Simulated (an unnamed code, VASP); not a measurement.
**SnGe7 (Ge0.894Sn0.106, diamond-type) in two plane-wave programs**

Aim: how closely do two programs agree when they are given the same cell, functional and k mesh? The cell is invented: As first built, before any earlier steps moved the atoms or strained the cell (in the runner's words): 1x1x1 conventional cells of the Ge type (8 atoms: 7 Ge, 1 Sn); Ge/Sn share their sites, the best of 600 random draws by like-pair counts in two shells; start lattice by linear mixing of the end members' cells; atoms moved at random by 0.02 A. It may not be a known or stable phase. Of the first pair: The cell is taken from a series of runs on this material, whose earlier steps may have relaxed, scaled, displaced or heated it; both programs get it as it stands.

Main program and level: unnamed code; plane waves, with VASP 6.6.1 beside it; LDA and PBE.

### Step 1. Starting point

The structure is triclinic, space group P1 (No. 1). Conventional cell: a = 5.744 Å, b = 5.744 Å, c = 5.744 Å, α = 90.00°, β = 90.00°, γ = 90.00°. Nearest to Ge lie 4 Ge at 2.47 to 2.50 Å. Ge has 3 Ge at 2.45 to 2.51 Å and 1 Sn at 2.48 Å nearest. Nearest to Ge lie 3 Ge at 2.47 to 2.51 Å and 1 Sn at 2.49 Å. Ge has 4 Ge at 2.44 to 2.51 Å nearest. Nearest to Ge lie 3 Ge at 2.47 to 2.50 Å and 1 Sn at 2.50 Å. Nearest to Ge lie 4 Ge at 2.45 to 2.50 Å. It derives from Ge. Farther neighbours are not listed.

### Step 2. VASP: relaxation of cell and atoms, LDA

The relaxed volume is the usual yardstick between codes: in a stiff, nearly cubic crystal its relative difference is about their pressure difference at one cell divided by the bulk modulus.

Lines of VASP's logs that name or quote its potential files are left out.

The input, INCAR:

```
SYSTEM = SnGe7
PREC = Accurate
ENCUT = 500
EDIFF = 1E-07
NELM = 120
ISMEAR = -1
SIGMA = 0.01
LREAL = .FALSE.
ALGO = Normal
GGA = PW92
NBANDS = 69
LORBIT = 11
LWAVE = .FALSE.
LCHARG = .FALSE.
ISIF = 3
IBRION = 2
NSW = 80
EDIFFG = -0.005
LASPH = .TRUE.
GGA_COMPAT = .FALSE.
NELMIN = 4
KPAR = 4
```

The input, POSCAR:

```
SnGe7
1.0
    5.7435600000      0.0000000000      0.0000000000
    0.0000000000      5.7435600000      0.0000000000
    0.0000000000      0.0000000000      5.7435600000
Ge Sn
7 1
Direct
    0.0017062588      0.9982484731      0.5028414433
    0.2528571130      0.7485078941      0.2521955024
    0.2513249622      0.2512553190      0.7456699329
    0.5044432373      0.0022634046      0.9999373211
    0.7512239796      0.7511717471      0.7489605750
    0.4979838288      0.5003516982      0.4979315964
    0.7483337860      0.2459624344      0.2490441468
    0.0035169825      0.5007521468      0.0001741080
```

The input, KPOINTS:

```
Automatic mesh
0
Gamma
3 3 3
0 0 0
```

PAW data sets: Ge_d and Sn_d (LDA family, release 64).

Command:

```bash
mpirun -np 4 vasp_std
```

Numbers of over 12 decimals in the logs are rounded to 6 here.

The log of the run:

```text
[banner, memory and clock lines left out]
running    4 mpi-ranks, on    1 nodes
 distrk:  each k-point on    1 cores,    4 groups
 distr:  one band on    1 cores,    1 groups

 POSCAR found type information on POSCAR GeSn
 POSCAR found :  2 types and       8 ions
|                                                                             |
|               ----> ADVICE to this user running VASP <----                  |
|                                                                             |
|     You enforced a specific xc type in the INCAR file but a different       |
|     [... a line on the potential file left out ...]
|     I HOPE YOU KNOW WHAT YOU ARE DOING!                                     |
|                                                                             |

 LDA part: xc-table for (Slater(with rela. corr.)+PW92), standard interpolation
 POSCAR, INCAR and KPOINTS ok, starting setup
 FFT: planning ... GRIDC
 FFT: planning ... GRID_SOFT
 FFT: planning ... GRID
 WAVECAR not read
 entering main loop
       N       E                     dE             d eps       ncg     rms          rms(c)
DAV:   1     0.137269027067E+04    0.13727E+04   -0.50773E+04  2317   0.413E+03
DAV:   2     0.261144193170E+03   -0.11115E+04   -0.10689E+04  1932   0.106E+03
DAV:   3    -0.132526053974E+02   -0.27440E+03   -0.26333E+03  1997   0.270E+02
DAV:   4    -0.399831961023E+02   -0.26731E+02   -0.26169E+02  2208   0.932E+01
DAV:   5    -0.408849718952E+02   -0.90178E+00   -0.89632E+00  2160   0.192E+01    0.701E+00
DAV:   6    -0.404014256053E+02    0.48355E+00   -0.42240E-01  3070   0.620E+00    0.392E+00
DAV:   7    -0.401637157324E+02    0.23771E+00   -0.40867E-01  2088   0.357E+00    0.339E-01
DAV:   8    -0.401664117333E+02   -0.26960E-02   -0.45658E-02  2307   0.256E+00    0.212E-01
DAV:   9    -0.401669737865E+02   -0.56205E-03   -0.48437E-03  2384   0.141E+00    0.119E-01
DAV:  10    -0.401670670439E+02   -0.93257E-04   -0.76988E-04  2408   0.784E-01    0.502E-02
DAV:  11    -0.401670915537E+02   -0.24510E-04   -0.26991E-04  2440   0.472E-01    0.158E-02
DAV:  12    -0.401671024772E+02   -0.10923E-04   -0.13244E-04  2576   0.818E-02    0.948E-03
DAV:  13    -0.401671002350E+02    0.22421E-05   -0.62528E-06  2624   0.670E-02    0.286E-03
DAV:  14    -0.401671005811E+02   -0.34609E-06   -0.49873E-06  2352   0.292E-02    0.166E-03
DAV:  15    -0.401671006384E+02   -0.57236E-07   -0.22983E-06  1808   0.230E-02    0.904E-04
DAV:  16    -0.401671006665E+02   -0.28147E-07   -0.59724E-07  2080   0.203E-02
   1 F= -.40167101E+02 E0= -.40166600E+02  d E =-.401671E+02
[... from here on, the cycles between the ionic steps are left out ...]
   2 F= -.40343060E+02 E0= -.40342509E+02  d E =-.175960E+00
  17 F= -.40360076E+02 E0= -.40359982E+02  d E =-.121310E-03
  18 F= -.40360114E+02 E0= -.40360013E+02  d E =-.379282E-04
  19 F= -.40360119E+02 E0= -.40360015E+02  d E =-.428525E-04
  20 F= -.40360148E+02 E0= -.40360048E+02  d E =-.285831E-04
  21 F= -.40360159E+02 E0= -.40360065E+02  d E =-.401637E-04
  22 F= -.40360179E+02 E0= -.40360085E+02  d E =-.198223E-04
  23 F= -.40360195E+02 E0= -.40360104E+02  d E =-.360240E-04
  24 F= -.40360215E+02 E0= -.40360127E+02  d E =-.199962E-04
  25 F= -.40360233E+02 E0= -.40360151E+02  d E =-.379059E-04
  26 F= -.40360234E+02 E0= -.40360150E+02  d E =-.385703E-04
 curvature:  -2.43 expect dE=-0.475E-04 dE for cont linesearch -0.712E-07
 trial: gam= 0.08586 g(F)=  0.953E-05 g(S)=  0.100E-04 ort = 0.207E-05 (trialstep = 0.718E+00)
 search vector abs. value=  0.210E-04
 bond charge predicted
       N       E                     dE             d eps       ncg     rms          rms(c)
DAV:   1    -0.403602693506E+02   -0.35331E-04   -0.18748E-03  2211   0.211E-01    0.327E-02
DAV:   2    -0.403602544074E+02    0.14943E-04   -0.10745E-04  2296   0.126E-01    0.208E-02
DAV:   3    -0.403602410435E+02    0.13364E-04   -0.29794E-05  3144   0.703E-02    0.291E-03
DAV:   4    -0.403602420335E+02   -0.98993E-06   -0.13574E-05  2088   0.329E-02    0.208E-03
DAV:   5    -0.403602419685E+02    0.64996E-07   -0.61088E-07  2120   0.162E-02
  27 F= -.40360242E+02 E0= -.40360160E+02  d E =-.796819E-05
 trial-energy change:   -0.000008  1 .order   -0.000008   -0.000014   -0.000001
 step:   0.7991(harm=  0.7991)  dis= 0.00022  next Energy=   -40.360242 (dE=-0.789E-05)
 reached required accuracy - stopping structural energy minimisation
```

Hardware: 4 MPI ranks of AMD EPYC 9R45 (Zen 5), shared host.

From OUTCAR (step 2):

```text
ion  position               nearest neighbor table
   1  0.002  0.998  0.503-   5 2.47   3 2.47   2 2.49   7 2.50
   2  0.253  0.749  0.252-   6 2.45   8 2.48   1 2.49   4 2.51
   3  0.251  0.251  0.746-   6 2.47   1 2.47   8 2.49   4 2.51
   4  0.504  0.002  1.000-   7 2.44   5 2.48   3 2.51   2 2.51
   5  0.751  0.751  0.749-   1 2.47   4 2.48   8 2.50   6 2.50
   6  0.498  0.500  0.498-   2 2.45   3 2.47   7 2.50   5 2.50
   7  0.748  0.246  0.249-   4 2.44   6 2.50   1 2.50   8 2.52
   8  0.004  0.501  0.000-   2 2.48   3 2.49   5 2.50   7 2.52

  LATTYP: Found a simple cubic cell.
 ALAT       =     5.7435600000

 Subroutine GETGRP returns: Found  1 space group operations
 (whereof  1 operations were pure point group operations)

The static configuration has the point symmetry C_1 .

 Found     14 irreducible k-points:

   k-points           NKPTS =     14   k-points in BZ     NKDIM =     14   number of bands    NBANDS=     69

   dimension x,y,z NGX =    42 NGY =   42 NGZ =   42
   dimension x,y,z NGXF=    84 NGYF=   84 NGZF=   84

   ENCUT  =  500.0 eV  36.75 Ry    6.06 a.u.  10.47 10.47 10.47*2*pi/ulx,y,z

   NELECT =     112.0000    total number of electrons

 k-points in reciprocal lattice and weights: Automatic mesh
   0.00000000  0.00000000  0.00000000       0.037
   0.33333333  0.00000000  0.00000000       0.074
   0.00000000  0.33333333  0.00000000       0.074
   0.00000000  0.00000000  0.33333333       0.074
   0.33333333  0.33333333  0.00000000       0.074
   0.00000000  0.33333333  0.33333333       0.074
   0.33333333  0.00000000  0.33333333       0.074
  -0.33333333  0.33333333  0.00000000       0.074
  -0.33333333  0.00000000  0.33333333       0.074
[...]
-0.33333333 -0.33333333  0.33333333       0.074
   0.33333333 -0.33333333  0.33333333       0.074

 average (electrostatic) potential at core
       1 -75.1850       2 -75.0888       3 -75.0941       4 -75.1852       5 -75.0885
       6 -75.1851       7 -75.0886       8-101.6590

 E-fermi :   5.1004

 k-point     1 :       0.0000    0.0000    0.0000
  band No.  band energies     occupation
    ...
     52       2.0599      2.00000
     53       2.0915      2.00000
     54       4.5896      2.00000
     55       5.0536      1.98170
     56       5.0549      1.97913
     57       5.1422      0.03030
     58       5.6239      0.00000
     59       5.6281      0.00000
     60       5.6290      0.00000
     61       5.8355      0.00000
    ...

 k-point     2 :       0.3333    0.0000    0.0000
  band No.  band energies     occupation
    ...
     52       1.9535      2.00000
     53       2.4370      2.00000
     54       2.4828      2.00000
     55       3.8071      2.00000
     56       3.8564      2.00000
     57       5.6023      0.00000
     58       6.4086      0.00000
     59       6.8810      0.00000
     60       7.4086      0.00000
     61       7.5190      0.00000
    ...

 k-point     3 :       0.0000    0.3333    0.0000
  band No.  band energies     occupation
    ...
     52       1.9545      2.00000
     53       2.4364      2.00000
     54       2.4803      2.00000
     55       3.8070      2.00000
     56       3.8544      2.00000
     57       5.6001      0.00000
     58       6.4069      0.00000
     59       6.8805      0.00000
     60       7.4093      0.00000
     61       7.5208      0.00000
    ...

  Total        0.0064101      0.0162994      0.0069564      0.0014884      0.0035505     -0.0000789
  in kB        0.0543493      0.1381984      0.0589816      0.0126199      0.0301035     -0.0006691
  external PRESSURE =       0.0838431 kB  Pullay stress =       0.0000000 kB

  energy-cutoff  :      500.00
  volume of cell :      188.96
      direct lattice vectors                 reciprocal lattice vectors
     5.739169627  0.008451589  0.008591391     0.174242007 -0.000257663 -0.000262698
     0.008471226  5.737728761 -0.008974690    -0.000257066  0.174285798  0.000274013
     0.008638298 -0.009009247  5.738427877    -0.000261272  0.000272962  0.174264579

 POSITION                                       TOTAL-FORCE (eV/Angst)
 -----------------------------------------------------------------------------------
      0.00631     -0.00280      2.87066         0.000182      0.000282     -0.001018
      1.50338      4.34921      1.47437        -0.002309      0.000753      0.001373
      1.50760      1.37289      4.24521        -0.000275      0.000345     -0.001047
      2.87421      0.00708      0.00783         0.000459     -0.001798     -0.000522
      4.27819      4.34843      4.25007        -0.000664     -0.000332      0.000373
      2.88281      2.87333      2.86950         0.001640     -0.000807      0.001142
      4.27063      1.38556      1.48332        -0.000671      0.004208      0.001403
      0.01968      2.86040      5.73309         0.001637     -0.002652     -0.001704
 -----------------------------------------------------------------------------------
    total drift:                               -0.000264     -0.000769     -0.000581

  FREE ENERGIE OF THE ION-ELECTRON SYSTEM (eV)
  ---------------------------------------------------
  free  energy   TOTEN  =       -40.3602419685 eV

  energy  without entropy=      -40.3600789124  energy(sigma->0) =      -40.36016044

 reached required accuracy - stopping structural energy minimisation

 total charge
# of ion       s       p       d       tot
------------------------------------------
    1        1.141   1.248  10.023  12.413
    2        1.141   1.273  10.018  12.432
    3        1.141   1.271  10.018  12.430
    4        1.141   1.249  10.023  12.413
    5        1.141   1.273  10.018  12.432
    6        1.141   1.248  10.023  12.413
    7        1.141   1.273  10.018  12.432
    8        1.147   1.357   9.998  12.501
--------------------------------------------------
tot          9.135  10.191  80.139  99.465

[... 3 further parts left out ...]
```

CONTCAR:

```
SnGe7
   1.00000000000000
     5.7391696270610906    0.0084515888003256    0.0085913911239848
     0.0084712263607547    5.7377287606931748   -0.0089746899038692
     0.0086382979975880   -0.0090092465653319    5.7384278769364707
  Ge              Sn
     7     1
Direct
     0.0003461322843776    0.0002971693616765    0.5002511573243678
     0.2604442446126927    0.7580225637783948    0.2577240687802177
     0.2612174869589278    0.2400512163229477    0.7397704542337071
     0.5008039050964370    0.0004972118767117    0.0006155809023631
     0.7432036050208135    0.7579350751598815    0.7407065657729357
     0.5008119602552219    0.5008257416896511    0.5000838349832240
     0.7433760039100471    0.2407915972115515    0.2577533121017580
     0.0011868100614896    0.5000925418991848    0.9998496518014299
```

(Continued in part 2 of 3.)

[Lines on the potential files, build, host, timing and source positions are cut from VASP's logs without a mark.]

[Logs are printed without paths, hosts, clocks, repeated set-up lines and the standing remarks that a program may print on its own settings, such as how far it seeks lower states.]

[Hosts, paths, dates, database ids (printed as entryN), source tags and the programs' standing remarks are cut or masked in the printed files.]

[VASP runs that did not converge can be left out without a line of their own.]
